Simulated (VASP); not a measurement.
# SrSn2As2 (R-3m) in VASP: notebook, part 2 of 2

VASP 6.6.1. The steps go on from the part before.

### Step 3. Relaxation of cell and atoms, PBEsol

This run uses another cell than the first one, of 27.19 Å³/atom, 0.997 times its volume.

INCAR

```
PREC     = Accurate       # precision mode
ENCUT    = 600            # plane-wave cutoff, eV
EDIFF    = 1E-7           # SCF threshold, eV
ISMEAR   = 0              # smearing method
SIGMA    = 0.03           # smearing width, eV
LREAL    = False          # projectors in reciprocal space
LASPH    = True           # aspherical terms in the spheres
NELM     = 80             # most SCF steps
ALGO     = Normal         # electronic algorithm
ISIF     = 3              # what is computed and relaxed
LWAVE    = False          # write WAVECAR
LCHARG   = False          # write CHGCAR
GGA      = PS             # functional
IBRION   = 2              # ionic algorithm
NSW      = 90             # ionic steps
EDIFFG   = -0.005         # ionic threshold
KPAR     = 4
```

KPOINTS

```
regular mesh
0
Gamma
  9 9 9
```

POSCAR

```
SrSn2As2                                
1.0
    2.1089481018      1.2176017543      8.8237715813
   -2.1089481018      1.2176017543      8.8237715813
   -0.0000000000     -2.4352035086      8.8237715813
  Sr              Sn              As            
     1     2     2
Direct
     0.0000000000000000    0.0000000000000000    0.0000000000000000
     0.2084192977531029    0.2084192977531029    0.2084192977531029
     0.7915807022468971    0.7915807022468971    0.7915807022468971
     0.4069810866538521    0.4069810866538521    0.4069810866538521
     0.5930189133461479    0.5930189133461479    0.5930189133461479
```

Potentials or basis: VASP PAW PBE potentials, release 64 (Sr_sv, Sn_d, As).

Command:

```console
$ cat potpaw_PBE.64/Sr_sv/POTCAR potpaw_PBE.64/Sn_d/POTCAR potpaw_PBE.64/As/POTCAR > POTCAR
$ mpirun -np 4 vasp_std > vasp.out
```

OUTCAR:

```text
PREC = Accurate
   ENCUT = 600
   EDIFF = 1E-7
   ISMEAR = 0
   LREAL = False
   LASPH = True
   NELM = 80
   ISIF = 3
   GGA = PS
   IBRION = 2
   NSW = 90
   EDIFFG = -0.005

 ion  position               nearest neighbor table
   1  0.000  0.000  0.000-   5 3.12   5 3.12   4 3.12   4 3.12   5 3.12   4 3.12   2 4.11   3 4.11
                             2 4.11   3 4.11   2 4.11   3 4.11
   2  0.208  0.208  0.208-   5 2.79   5 2.79   5 2.79   3 3.29   3 3.29   3 3.29   1 4.11   1 4.11
                             1 4.11
   3  0.792  0.792  0.792-   4 2.79   4 2.79   4 2.79   2 3.29   2 3.29   2 3.29   1 4.11   1 4.11
                             1 4.11
[... 1005 lines left out ...]
  Total        0.0047132      0.0047132      0.0087634      0.0000000     -0.0000000      0.0000000
  in kB        0.0555537      0.0555537      0.1032937      0.0000000     -0.0000000      0.0000000
  external PRESSURE =       0.0714670 kB  Pullay stress =       0.0000000 kB

 VOLUME and BASIS-vectors are now :
 -----------------------------------------------------------------------------
  energy-cutoff  :      600.00
  volume of cell :      135.93
      direct lattice vectors                 reciprocal lattice vectors
     2.108807232  1.217520423  8.823587100     0.237100856  0.136890243  0.037777531
    -2.108807232  1.217520423  8.823587100    -0.237100856  0.136890243  0.037777531
    -0.000000000 -2.435040847  8.823587100     0.000000000 -0.273780486  0.037777531

 POSITION                                       TOTAL-FORCE (eV/Angst)
 -----------------------------------------------------------------------------------
     -0.00000      0.00000     26.47076        -0.000000     -0.000000     -0.000000
     -0.00000      0.00000      5.51731        -0.000000      0.000000      0.001719
     -0.00000      0.00000     20.95345         0.000000     -0.000000     -0.001719
     -0.00000      0.00000     10.77336        -0.000000      0.000000      0.001854
     -0.00000      0.00000     15.69740         0.000000      0.000000     -0.001854
 -----------------------------------------------------------------------------------
    total drift:                                0.000000     -0.000000      0.000000

  FREE ENERGIE OF THE ION-ELECTRON SYSTEM (eV)
  ---------------------------------------------------
  free  energy   TOTEN  =       -23.3450698490 eV

  energy  without entropy=      -23.3450458196  energy(sigma->0) =      -23.34505783

 reached required accuracy - stopping structural energy minimisation
```

OSZICAR:

```text
N       E                     dE             d eps       ncg     rms          rms(c)
DAV:   1     0.481341840273E+03    0.48134E+03   -0.24892E+04  4776   0.228E+03
DAV:   2     0.444660665839E+02   -0.43688E+03   -0.42648E+03  4824   0.556E+02
DAV:   3    -0.201803227623E+02   -0.64646E+02   -0.61533E+02  5928   0.185E+02
[... 15 lines left out ...]
DAV:   3    -0.233450691989E+02    0.17026E-05   -0.65740E-06  7288   0.259E-02    0.393E-03
DAV:   4    -0.233450693689E+02   -0.16998E-06   -0.46676E-07  5512   0.435E-03    0.363E-03
DAV:   5    -0.233450696515E+02   -0.28266E-06   -0.10720E-07  3708   0.214E-03    0.137E-03
DAV:   6    -0.233450698245E+02   -0.17300E-06   -0.44714E-08  2648   0.165E-03    0.254E-04
DAV:   7    -0.233450698490E+02   -0.24525E-07   -0.20621E-08  2596   0.112E-03
   2 F= -.23345070E+02 E0= -.23345058E+02  d E =-.450010E-05
```

CONTCAR:

```text
SrSn2As2
   1.00000000000000
     2.1088072323672620    1.2175204232950843    8.8235871004740236
    -2.1088072323672620    1.2175204232950843    8.8235871004740236
    -0.0000000000000000   -2.4350408465901685    8.8235871004740236
  Sr              Sn              As
     1     2     2
Direct
     1.0000000000000000    1.0000000000000000    1.0000000000000000
     0.2084302368722379    0.2084302368722379    0.2084302368722379
     0.7915697631277622    0.7915697631277622    0.7915697631277622
     0.4069910251834177    0.4069910251834177    0.4069910251834177
     0.5930089748165822    0.5930089748165822    0.5930089748165822

  0.00000000E+00  0.00000000E+00  0.00000000E+00
  0.00000000E+00  0.00000000E+00  0.00000000E+00
  0.00000000E+00  0.00000000E+00  0.00000000E+00
  0.00000000E+00  0.00000000E+00  0.00000000E+00
  0.00000000E+00  0.00000000E+00  0.00000000E+00
```

Wall time 9.9 min (4 MPI ranks of Intel Xeon 6975P-C (Granite Rapids), shared host); peak memory 1.3 GiB.

Results:

```
Free energy                            : -23.3451 eV
Relaxed volume                         : 27.19 Å³/atom
Relaxed cell                           : a = 9.153 Å, b = 9.153 Å, c = 9.153 Å, α = 26.64°, β = 26.64°, γ = 26.64°
Space group after relaxing (to 0.05 Å) : R-3m (No. 166)
Energy gained by relaxing              : 0.0 meV/atom
Ionic steps                            : 2
Pressure after relaxing                : 0.0 GPa
Band gap on the k mesh                 : 0.08 eV, indirect (least direct gap 0.19 eV)
```

Final structure:
```
CELL_PARAMETERS angstrom
2.10881 1.21752 8.82359
-2.10881 1.21752 8.82359
0.00000 -2.43504 8.82359
ATOMIC_POSITIONS crystal
Sr 0.00000 0.00000 0.00000
Sn 0.20843 0.20843 0.20843
Sn 0.79157 0.79157 0.79157
As 0.40699 0.40699 0.40699
As 0.59301 0.59301 0.59301
```

Levels at points of the mesh, in eV from the valence-band top:
```csv
k point,band 21,band 22,band 23,band 24,band 25,band 26,band 27,band 28
"(0.00, 0.00, 0.00)",-1.86,-1.41,-1.41,0.00,0.19,0.97,0.97,2.68
```

Caveat: the PAW data sets were made with another functional, which shifts forces and pressure a little; spin-orbit coupling is left out, which moves the levels of the heavy elements; an odd mesh through Γ misses points on the zone boundary, where band edges often lie.
